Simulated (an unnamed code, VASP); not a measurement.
# InSe: VASP beside the unnamed code, part 2 of 2

One calculation is typed for both programs; each brings its own data sets. How far apart do they land? The cell is taken from a series of runs on this material, whose earlier steps may have relaxed, scaled, displaced or heated it; both programs get it as it stands.

VASP 6.6.1 and the unnamed code.

So far. Step 2 (VASP: single point, PBE): The run ends at a pressure of 1.43 GPa, with forces up to 0.25 eV/Å.

**3. The unnamed code: single point, PBE**

Level of this step: the unnamed code beside VASP: Kohn-Sham DFT, plane waves, PBE (unnamed code).

Unnamed-code runs on PAW files that the input asks for by source.

The same cell, functional, mesh and smearing now go to the unnamed code, which takes its cutoff from its data sets.

input.yaml

```yaml
crystal:
  lattice:
    - [6.0709939727, -3.5050900044, 0.0]
    - [-1.0e-10, 7.0101800088, 0.0]
    - [0.0, 0.0, 18.05206491]
  atoms:
    - { symbol: In, position: [0.0, 0.0, 0.57739368] }
    - { symbol: In, position: [0.6666666667, 0.3333333333, 0.57739368] }
    - { symbol: In, position: [0.3333333333, 0.6666666667, 0.57739368] }
    - { symbol: In, position: [0.0, 0.0, 0.42260632] }
    - { symbol: In, position: [0.6666666667, 0.3333333333, 0.42260632] }
    - { symbol: In, position: [0.3333333333, 0.6666666667, 0.42260632] }
    - { symbol: In, position: [0.9999999967, 0.3333333333, 0.92260951] }
    - { symbol: In, position: [0.6666666633, 0.6666666667, 0.92260951] }
    - { symbol: In, position: [0.33333333, 0.0, 0.92260951] }
    - { symbol: In, position: [0.9999999967, 0.3333333333, 0.07739049] }
    - { symbol: In, position: [0.6666666633, 0.6666666667, 0.07739049] }
    - { symbol: In, position: [0.33333333, 0.0, 0.07739049] }
    - { symbol: Se, position: [0.3333333367, 0.3333333333, 0.85300007] }
    - { symbol: Se, position: [3.3e-09, 0.6666666667, 0.85300007] }
    - { symbol: Se, position: [0.66666667, 0.0, 0.85300007] }
    - { symbol: Se, position: [0.3333333367, 0.3333333333, 0.14699993] }
    - { symbol: Se, position: [3.3e-09, 0.6666666667, 0.14699993] }
    - { symbol: Se, position: [0.66666667, 0.0, 0.14699993] }
    - { symbol: Se, position: [0.9999999967, 0.3333333333, 0.64701572] }
    - { symbol: Se, position: [0.6666666633, 0.6666666667, 0.64701572] }
    - { symbol: Se, position: [0.33333333, 0.0, 0.64701572] }
    - { symbol: Se, position: [0.9999999967, 0.3333333333, 0.35298428] }
    - { symbol: Se, position: [0.6666666633, 0.6666666667, 0.35298428] }
    - { symbol: Se, position: [0.33333333, 0.0, 0.35298428] }
kpoints:
  mp_grid: { grid: [3, 3, 2] }
scf:
  occupations: { method: fermi_dirac, width: 0.02 }
  n_extra_bands: 16
hamiltonian:
  xc: pbe
  pseudopotentials: { kind: paw, source: dft }
output:
  forces: true
  core_levels: { shells: { In: ["3d"], Se: ["3d"] }, add_spin: false }
```

The run is started by

```bash
$ dft run input.yaml --threads 4 --pin off --max-ram 10240MiB --backend cpu --events-out ev --progress --plain --runs-dir out
```

Numbers of over 12 decimals in the logs are rounded to 6 here.

What it wrote:

```text
scf.n_extra_bands = 16 over 222 filled bands (N_el = 444.0): the run solves 238 bands
Engine: dft, x86_64-unknown-linux-gnu
Pseudopotentials: kind: paw
Pseudopotential: In, paw, valence charge 21, recommended cutoff 710 eV (normal), In.paw
Pseudopotential: Se, paw, valence charge 16, recommended cutoff 580 eV (normal), Se.paw
Functional definition: PBE
  parameter kappa = 0.804
  parameter beta = 0.066725
  exchange = pbe_x(kappa = kappa, mu = beta*pi^2/3)
  correlation = pbe_c(beta = beta)
Crystal: 24 atoms, lattice volume = 768.274 Å³
Basis set: ecut = 710 eV, 33091 PW (Γ), exchange–correlation on 128×128×320 points (8 copies of the dense FFT grid, shifted against one another)
Bands: 238, of which v1, the nominal top of the filled ones, is band 222 counted from 1 (221 counted from 0)
Symmetry: 36 space group operations
Space group: P-6m2 (ITA 187), of the structure as read, at distance tolerance 9.2e-5 Å
k-points: 6 of 18 (time reversal used)
Non-local potential: In, projectors of the file, l = 0: 3, l = 1: 3, l = 2: 2, l = 3: 2
Non-local potential: Se, projectors of the file, l = 0: 2, l = 1: 2, l = 2: 3, l = 3: 1
PAW form: soft (Blöchl's): semilocal exchange-correlation on the pseudo side does not see the compensation charge
PAW one-centre angular grid: In, 590 points (default); XC on 64 Gauss nodes
PAW one-centre angular grid: Se, 590 points (default); XC on 64 Gauss nodes
Initial density: superposition of atomic densities (chi_scale 0.1, normalization cell, long waves kept (reshape's long-wave potential 0.99 eV rms))
Initial wavefunctions: pseudopotential atomic-orbital guess
Functional: x = pbe(κ = 0.804, μ = 0.219515), c = pbe(β = 0.066725)
SCF iter   1: F=—  HF=-173277.937644 eV  |F-HF|=—  |Δ(HF+E_count)|=         —  Δρ=7.35e-2  dr2=1.68e2  ethr=3.10e-3  ⟨swp⟩=6.2  Hψ=5035  notcnv=0
preconditioner: auto → Resta (q_TF=auto, 2.490 Å⁻¹)  ε∞=3.2  [insulator: Δε(μ)=0.506 eV  Ē_g=13.704 eV  σ=0.020 eV  W_gap=1.00  n_scr=188 (ndim 8)  ℏωp=20.2 eV  f_vac=0.160  D(μ)=0.00/eV (n_scr^D=0)  ε∞_Penn≈3.2]
SCF iter   2: F=—  HF=-173249.898742 eV  |F-HF|=—  |Δ(HF+E_count)|=    2.80e1  Δρ=2.29e-2  dr2=4.86e0  ethr=3.10e-3  ⟨swp⟩=5.0  Hψ=3629  notcnv=0  defer=42
SCF iter   3: F=—  HF=-173248.814108 eV  |F-HF|=—  |Δ(HF+E_count)|=    1.08e0  Δρ=1.32e-2  dr2=9.54e-1  ethr=1.09e-3  ⟨swp⟩=3.0  Hψ=1915  notcnv=0  defer=46
SCF iter   4: F=—  HF=-173248.665300 eV  |F-HF|=—  |Δ(HF+E_count)|=   1.49e-1  Δρ=1.88e-3  dr2=5.42e-2  ethr=2.15e-4  ⟨swp⟩=2.3  Hψ=1787  notcnv=0  defer=46
SCF iter   5: F=—  HF=-173248.648118 eV  |F-HF|=—  |Δ(HF+E_count)|=   1.72e-2  Δρ=1.19e-3  dr2=1.18e-2  ethr=1.22e-5  ⟨swp⟩=2.0  Hψ=2476  notcnv=0  defer=46
SCF iter   6: F=—  HF=-173248.653502 eV  |F-HF|=—  |Δ(HF+E_count)|=   5.38e-3  Δρ=3.07e-4  dr2=1.14e-3  ethr=2.66e-6  ⟨swp⟩=2.0  Hψ=1684  notcnv=0  defer=46
SCF iter   7: F=—  HF=-173248.655440 eV  |F-HF|=—  |Δ(HF+E_count)|=   1.94e-3  Δρ=1.38e-4  dr2=2.06e-4  ethr=2.56e-7  ⟨swp⟩=3.0  Hψ=2697  notcnv=0  defer=46
SCF iter   8: F=—  HF=-173248.655548 eV  |F-HF|=—  |Δ(HF+E_count)|=   1.08e-4  Δρ=2.50e-5  dr2=4.08e-6  ethr=4.63e-8  ⟨swp⟩=2.0  Hψ=2023  notcnv=0  defer=46
SCF iter   9: F=—  HF=-173248.656351 eV  |F-HF|=—  |Δ(HF+E_count)|=   8.03e-4  Δρ=1.07e-5  dr2=6.84e-7  ethr=9.18e-10  ⟨swp⟩=2.5  Hψ=2692  notcnv=0  defer=46
SCF iter  10: F=—  HF=-173248.656352 eV  |F-HF|=—  |Δ(HF+E_count)|=   1.07e-6  Δρ=5.03e-6  dr2=1.51e-7  ethr=1.54e-10  ⟨swp⟩=2.7  Hψ=2018  notcnv=0  defer=46
SCF iter  11: F=-173248.656352 eV  HF=-173248.656352 eV  |F-HF|=4.67e-8  |Δ(HF+E_count)|=   1.00e-7  Δρ=2.16e-6  dr2=6.37e-8  ethr=2.25e-11  ⟨swp⟩=11.2  Hψ=7015  notcnv=0
SCF 1 converged in 11 iterations: F = -173248.656352 eV  dr2 = 6.37e-8
  greatest PAW one-centre occupation: 0.997 electrons in one spin orbital (limit 2), on the Se atom at site 23 (counted from 0), in its partial waves of l = 2
── core hole 1/4: 3d of In 0 ──
── 3d of In 0: 436.483 eV over the cell without the hole, in 13 iterations ──
── core hole 2/4: 3d of In 6 ──
── 3d of In 6: 436.482 eV over the cell without the hole, in 13 iterations ──
── core hole 3/4: 3d of Se 12 ──
── 3d of Se 12: 46.455 eV over the cell without the hole, in 13 iterations ──
── core hole 4/4: 3d of Se 18 ──
── 3d of Se 18: 46.459 eV over the cell without the hole, in 13 iterations ──
SCF converged after 11 iterations
Free energy (F): -173248.656352 eV
Harris-Foulkes:  -173248.656352 eV  (|F-HF|=4.67e-8)
Internal energy: -173248.656352 eV  (E = F + TS)
E sigma→0 (E₀):  -173248.656352 eV
Fermi energy:    7.392530 eV
--- Per-component energies (eV) ---
  E_band       = -12848.977495
  E_kinetic    = 12933.623638
  E_local      = -115690.759940  (includes V_loc(G=0)·N_el)
  E_nonlocal   = 10367.861583
  E_hartree    = 43137.266824
  E_xc         = -4731.836130
  E_vxc        = -5009.902594  (∫ρ·V_xc dr)
  E_paw        = -71510.738153  (= ΣΔE_a)
[...]
k-point 1: bands = [... 218 lower, 6.0669, 6.0669, 6.4773, 6.4887, 8.2234, 8.2387, 9.1385, 9.1385, ... 12 higher]
  k-point 2: bands = [... 218 lower, 6.1022, 6.1432, 6.3755, 6.8532, 9.0724, 9.0902, 9.1277, 9.1843, ... 12 higher]
  k-point 5: bands = [... 218 lower, 6.2302, 6.2379, 6.2379, 6.2379, 8.9577, 8.9577, 8.9577, 9.0105, ... 12 higher]
--- Core levels from the valence top, as differences alone (the bands leave a gap at the count of the electrons; a hole's nearest image at 7.0 Å) ---
  the holes have no spin, as output.core_levels.add_spin types it
  atom         alike  shell      binding/eV   shift/eV difference/eV images/eV   SCF
  In 0             6     3d               –     +0.000       436.483         –    13
  In 6             6     3d               –     -0.001       436.482         –    13
  Se 12            6     3d               –     +0.000        46.455         –    13
  Se 18            6     3d               –     +0.003        46.459         –    13
  the dataset of In with a 3d hole: scattering error 0.007 eV; free atom: Dirac core, large and small components
  the two lines of In's 3d: 3d3/2 +4.523 eV and 3d5/2 -3.015 eV off its levels, 2 : 3 in strength
  the dataset of Se with a 3d hole: scattering error 0.001 eV; free atom: Dirac core, large and small components
  the two lines of Se's 3d: 3d3/2 +0.507 eV and 3d5/2 -0.338 eV off its levels, 2 : 3 in strength
  the highest filled level without a hole stands at 7.0275 eV, at the point (0.0000, 0.0000, 0.0000)
  the images' leading term is +1.1293 eV over the dielectric constant and drops out of the shifts between sites that screen alike; how each hole's potential is aligned does not: type output.core_levels.eps_inf
```

Elapsed: 13 min, on 4 threads of Intel Xeon at 2.50GHz (Skylake/Cascade Lake), shared host; peak memory 7.3 GiB.

In the SCF lines HF is the Harris–Foulkes energy and dr2 the Hartree energy of the density residual, in eV; the loop may stop once dr2 is under the threshold and the program's other checks hold. Hψ counts applications of the Hamiltonian.

**4. Comparison**

Known differences besides the potentials themselves: the data sets hold 444 valence electrons in the unnamed code (on PAW files that the input asks for by source) and 228 in VASP; the cutoff is 710 eV in the unnamed code and 400 eV in VASP. Total energies have different zeros and are not compared.

The two programs side by side:

```
              quantity  unnamed  VASP  difference
gap on the k mesh (eV)   0.730  0.717      +0.013
```

Forces on 7 of the 24 atoms, those with the largest forces and the largest differences (eV/Å; atoms numbered as in POSCAR):

```
atom       unnamed x, y, z          VASP x, y, z
Se13  0.000, 0.000, -0.240  0.000, 0.000, -0.254
Se14  0.000, 0.000, -0.240  0.000, 0.000, -0.254
Se15  0.000, 0.000, -0.240  0.000, 0.000, -0.254
Se16   0.000, 0.000, 0.240   0.000, 0.000, 0.254
Se17   0.000, 0.000, 0.240   0.000, 0.000, 0.254
Se18   0.000, 0.000, 0.240   0.000, 0.000, 0.254
Se20   0.000, 0.000, 0.239   0.000, 0.000, 0.252
```

The forces differ by 7.6 meV/Å r.m.s., which is 6.8 % of the r.m.s. force of 0.112 eV/Å (both taken over all components). A gap on the mesh is an upper bound, since the band edges may lie between its points.

**5. Outcome**

* r.m.s. force difference (single point, PBE): 7.6 meV/Å

In words: The r.m.s. force difference is 7.6 meV/Å (single point, PBE), within the 12 meV/Å picked in this series as the mark of a large difference. The data sets hold unlike numbers of valence electrons (444 in the unnamed code and 228 in VASP), so part of the differences may come from the potentials. How closely two codes agree says nothing of how well the functional describes the real material.

[Lines on the potential files, build, host, timing and source positions are cut from VASP's logs without a mark.]

[Logs are printed without paths, hosts, clocks, repeated set-up lines and the standing remarks that a program may print on its own settings, such as how far it seeks lower states.]

[Hosts, paths, dates, database ids (printed as entryN), source tags and the programs' standing remarks are cut or masked in the printed files.]

[VASP runs that did not converge can be left out without a line of their own.]
